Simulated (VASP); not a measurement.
# ZrCo3B2 (P6/mmm) in VASP: further runs, part 2 of 2

VASP 6.6.1. Earlier steps stand in the parts before.

### Step 4. Single point, r2SCAN (8.93 Å³/atom)

This run uses another cell than the first one, of 8.93 Å³/atom.

POSCAR

```
ZrCo3B2
1.0
    4.6287725717      0.0000000000      0.0000000000
   -2.3143862859      4.0086346355      0.0000000000
    0.0000000000      0.0000000000      2.8870561746
Zr Co B
1 3 2
Direct
    0.0000000000      0.0000000000      0.0000000000
    0.5000000000      0.0000000000      0.5000000000
    0.5000000000      0.5000000000      0.5000000000
    0.0000000000      0.5000000000      0.5000000000
    0.3333333333      0.6666666667      0.0000000000
    0.6666666667      0.3333333333      0.0000000000
```

INCAR.step1

```
SYSTEM = ZrCo3B2
ALGO = Normal
EDIFF = 1E-4
ENCUT = 520
GGA = PE
ISMEAR = 0
LASPH = .TRUE.
LCHARG = .FALSE.
LREAL = .FALSE.
LWAVE = .TRUE.
NBANDS = 32
NELM = 80
PREC = Accurate
SIGMA = 0.1
```

INCAR.step2

```
SYSTEM = ZrCo3B2
ALGO = Normal
EDIFF = 1E-6
ENCUT = 520
ISIF = 2
ISMEAR = 0
ISTART = 1
LASPH = .TRUE.
LCHARG = .TRUE.
LELF = .TRUE.
LMIXTAU = .TRUE.
LREAL = .FALSE.
LVHAR = .TRUE.
LWAVE = .FALSE.
METAGGA = R2SCAN
NBANDS = 32
NELM = 80
PREC = Accurate
SIGMA = 0.1
```

KPOINTS

```
k-points
0
G
  12 12 12
  0 0 0
```

Potentials or basis: VASP PAW PBE potentials, release 64 (Zr_sv, Co, B).

On the command line:

```
$ cat potpaw_PBE.64/Zr_sv/POTCAR potpaw_PBE.64/Co/POTCAR potpaw_PBE.64/B/POTCAR > POTCAR
$ cp INCAR.step1 INCAR
$ mpirun -np 1 vasp_std > vasp.out
$ cp INCAR.step2 INCAR
$ mpirun -np 1 vasp_std > vasp.out
```

OUTCAR:

```text
SYSTEM = ZrCo3B2
   EDIFF = 1E-6
   ENCUT = 520
   ISIF = 2
   ISMEAR = 0
   ISTART = 1
   LASPH = .TRUE.
   LREAL = .FALSE.
   METAGGA = R2SCAN
   NELM = 80
   PREC = Accurate

 ion  position               nearest neighbor table
   1  0.000  0.000  0.000-   5 2.67   6 2.67   6 2.67   5 2.67   6 2.67   5 2.67   2 2.73   2 2.73
                             2 2.73   2 2.73   3 2.73   3 2.73   3 2.73   3 2.73   4 2.73   4 2.73
   2  0.500  0.000  0.500-   5 1.97   6 1.97   5 1.97   6 1.97   4 2.31   4 2.31   3 2.31   3 2.31
                             1 2.73   1 2.73   1 2.73   1 2.73
   3  0.500  0.500  0.500-   5 1.97   6 1.97   5 1.97   6 1.97   4 2.31   4 2.31   2 2.31   2 2.31
                             1 2.73   1 2.73   1 2.73   1 2.73
[... 1056 lines left out ...]
  in kB      442.5763801    442.5763801    444.2748748     -0.0000000     -0.0000000     -0.0000000
  external PRESSURE =     443.1425450 kB  Pullay stress =       0.0000000 kB

 VOLUME and BASIS-vectors are now :
 -----------------------------------------------------------------------------
  energy-cutoff  :      520.00
  volume of cell :       53.57
      direct lattice vectors                 reciprocal lattice vectors
     4.628772572  0.000000000  0.000000000     0.216039994  0.124730749  0.000000000
    -2.314386286  4.008634635  0.000000000     0.000000000  0.249461498  0.000000000
     0.000000000  0.000000000  2.887056175     0.000000000  0.000000000  0.346373586

 POSITION                                       TOTAL-FORCE (eV/Angst)
 -----------------------------------------------------------------------------------
      0.00000      0.00000      0.00000         0.000000      0.000000     -0.000000
      2.31439      0.00000      1.44353         0.000000      0.000000     -0.000000
      1.15719      2.00432      1.44353        -0.000000      0.000000     -0.000000
     -1.15719      2.00432      1.44353        -0.000000      0.000000     -0.000000
     -0.00000      2.67242      0.00000         0.000000      0.000000     -0.000000
      2.31439      1.33621      0.00000        -0.000000      0.000000      0.000000
 -----------------------------------------------------------------------------------
    total drift:                                0.000000      0.000000      0.000000

  FREE ENERGIE OF THE ION-ELECTRON SYSTEM (eV)
  ---------------------------------------------------
  free  energy   TOTEN  =       -79.1430282174 eV

  energy  without entropy=      -79.1304762438  energy(sigma->0) =      -79.13675223
```

OUTCAR.step1:

```text
SYSTEM = ZrCo3B2
   EDIFF = 1E-4
   ENCUT = 520
   GGA = PE
   ISMEAR = 0
   LASPH = .TRUE.
   LREAL = .FALSE.
   NELM = 80
[... 1082 lines left out ...]
     -1.15719      2.00432      1.44353        -0.000000      0.000000      0.000000
     -0.00000      2.67242      0.00000         0.000000      0.000000      0.000000
      2.31439      1.33621      0.00000        -0.000000     -0.000000      0.000000
 -----------------------------------------------------------------------------------
    total drift:                                0.000000      0.000000      0.000000

  FREE ENERGIE OF THE ION-ELECTRON SYSTEM (eV)
  ---------------------------------------------------
  free  energy   TOTEN  =       -45.3393273457 eV

  energy  without entropy=      -45.3244934906  energy(sigma->0) =      -45.33191042
```

OSZICAR.step1:

```text
N       E                     dE             d eps       ncg     rms          rms(c)
DAV:   1     0.397553467133E+03    0.39755E+03   -0.20725E+04  8552   0.178E+03
DAV:   2    -0.186322967158E+02   -0.41619E+03   -0.39241E+03  8584   0.410E+02
DAV:   3    -0.522214261946E+02   -0.33589E+02   -0.31809E+02 10320   0.137E+02
DAV:   4    -0.541079301569E+02   -0.18865E+01   -0.18798E+01 13856   0.264E+01
DAV:   5    -0.541427250820E+02   -0.34795E-01   -0.34771E-01 11232   0.333E+00    0.394E+01
DAV:   6    -0.565139859164E+02   -0.23713E+01   -0.88299E+01 11024   0.130E+02    0.264E+01
DAV:   7    -0.462641302795E+02    0.10250E+02   -0.54482E+01 10128   0.968E+01    0.130E+01
DAV:   8    -0.454631420431E+02    0.80099E+00   -0.44704E+00 12672   0.193E+01    0.504E+00
DAV:   9    -0.453542288841E+02    0.10891E+00   -0.27013E-01 12872   0.524E+00    0.200E+00
DAV:  10    -0.453392785184E+02    0.14950E-01   -0.62948E-02 12304   0.287E+00    0.451E-01
DAV:  11    -0.453392913942E+02   -0.12876E-04   -0.46475E-03 11232   0.780E-01    0.103E-01
DAV:  12    -0.453393273457E+02   -0.35951E-04   -0.63527E-04 10792   0.321E-01
   1 F= -.45339327E+02 E0= -.45331910E+02  d E =-.148339E-01
```

Run time: 15 min. Hardware: 1 thread of Intel Xeon 8259CL, shared host; peak memory 0.34 GiB.

Results:

* Free energy: -79.1430 eV
* Pressure: 44.3 GPa
* Band gap on the k mesh: zero (an odd number of electrons rules out a gap without spin polarisation)

Stress tensor (GPa, compression positive):
```
44.26  0.00  0.00
 0.00 44.26  0.00
 0.00  0.00 44.43
```

Caveat: the cell stands under pressure; the PAW data sets were made with another functional, which shifts forces and pressure a little; the run has no spin polarisation. Spin polarisation is off, so any magnetic state and its effect on volume and gap are missing.

### Step 5. Single point, r2SCAN (9.23 Å³/atom)

This run uses another cell than the first one, of 9.23 Å³/atom.

Changes to POSCAR since step 4:

```diff
@@ -2,5 +2,5 @@
 1.0
-    4.6287725717      0.0000000000      0.0000000000
-   -2.3143862859      4.0086346355      0.0000000000
-    0.0000000000      0.0000000000      2.8870561746
+    4.6753039569      0.0000000000      0.0000000000
+   -2.3376519785      4.0489319971      0.0000000000
+    0.0000000000      0.0000000000      2.9263477779
 Zr Co B
```

INCAR.step1

```
ALGO = Normal
EDIFF = 1E-4
ENCUT = 520
GGA = PE
ISMEAR = 0
LASPH = T
LCHARG = F
LREAL = F
LWAVE = T
NBANDS = 32
NELM = 80
PREC = Accurate
SIGMA = 0.1
```

INCAR.step2

```
ALGO = Normal
EDIFF = 1E-6
ENCUT = 520
ISIF = 2
ISMEAR = 0
ISTART = 1
LASPH = T
LCHARG = T
LELF = T
LMIXTAU = T
LREAL = F
LVHAR = T
LWAVE = F
METAGGA = R2SCAN
NBANDS = 32
NELM = 80
PREC = Accurate
SIGMA = 0.1
```

KPOINTS

```
k-points
0
Gamma
  12 12 12
```

On the command line:

```
$ cat potpaw_PBE.64/Zr_sv/POTCAR potpaw_PBE.64/Co/POTCAR potpaw_PBE.64/B/POTCAR > POTCAR
$ cp INCAR.step1 INCAR
$ mpirun -np 1 vasp_std > vasp.out
$ cp INCAR.step2 INCAR
$ mpirun -np 1 vasp_std > vasp.out
```

It took 15 min on 1 thread of Intel Xeon 8259CL, shared host; peak memory 0.34 GiB.

The run converged. Its results:

| Item | Value |
| --- | --- |
| Free energy | -79.5680 eV |
| Pressure | 30.5 GPa |
| Band gap on the k mesh | zero (an odd number of electrons rules out a gap without spin polarisation) |

Stress tensor (GPa, compression positive):
```
30.49  0.00  0.00
 0.00 30.49  0.00
 0.00  0.00 30.60
```

Levels at points of the mesh, in eV from the Fermi level:
```csv
k point,band 19,band 20,band 21,band 22,band 23,band 24,band 25,band 26
"(0.00, 0.00, 0.00)",-0.98,-0.91,-0.91,-0.74,0.53,0.70,0.95,1.75
"(0.50, 0.00, 0.00)",-1.96,-1.64,-0.96,-0.81,-0.11,0.98,1.67,2.50
"(0.00, 0.00, 0.50)",-1.38,-1.22,-1.18,-0.94,-0.94,-0.42,-0.42,0.71
"(0.50, 0.00, 0.50)",-1.31,-1.06,-0.95,-0.66,-0.45,-0.29,1.19,2.47
```

Caveat: the cell stands under pressure; the PAW data sets were made with another functional, which shifts forces and pressure a little; the run has no spin polarisation.

### Step 6. The runs side by side

```tsv
cell	gap on the mesh (eV)	pressure (GPa)
a = 4.722, b = 4.722, c = 2.963 Å, angles 90.0, 90.0, 120.0°, 6 atoms	none	18.7
a = 4.768, b = 4.768, c = 2.999 Å, angles 90.0, 90.0, 120.0°, 6 atoms	none	8.7
a = 4.629, b = 4.629, c = 2.887 Å, angles 90.0, 90.0, 120.0°, 6 atoms	none	44.3
a = 4.675, b = 4.675, c = 2.926 Å, angles 90.0, 90.0, 120.0°, 6 atoms	none	30.5
```

Alike in all rows: task single point; level r2SCAN; potentials or basis VASP PAW PBE potentials, release 64 (Zr_sv, Co, B); no spin polarisation; k mesh 12 × 12 × 12; cutoff (eV) 520; smearing gaussian 0.1 eV.

Caveats: the cell stands under pressure; the PAW data sets were made with another functional, which shifts forces and pressure a little; the run has no spin polarisation.

Absolute energies hang on the potentials; compare differences alone.
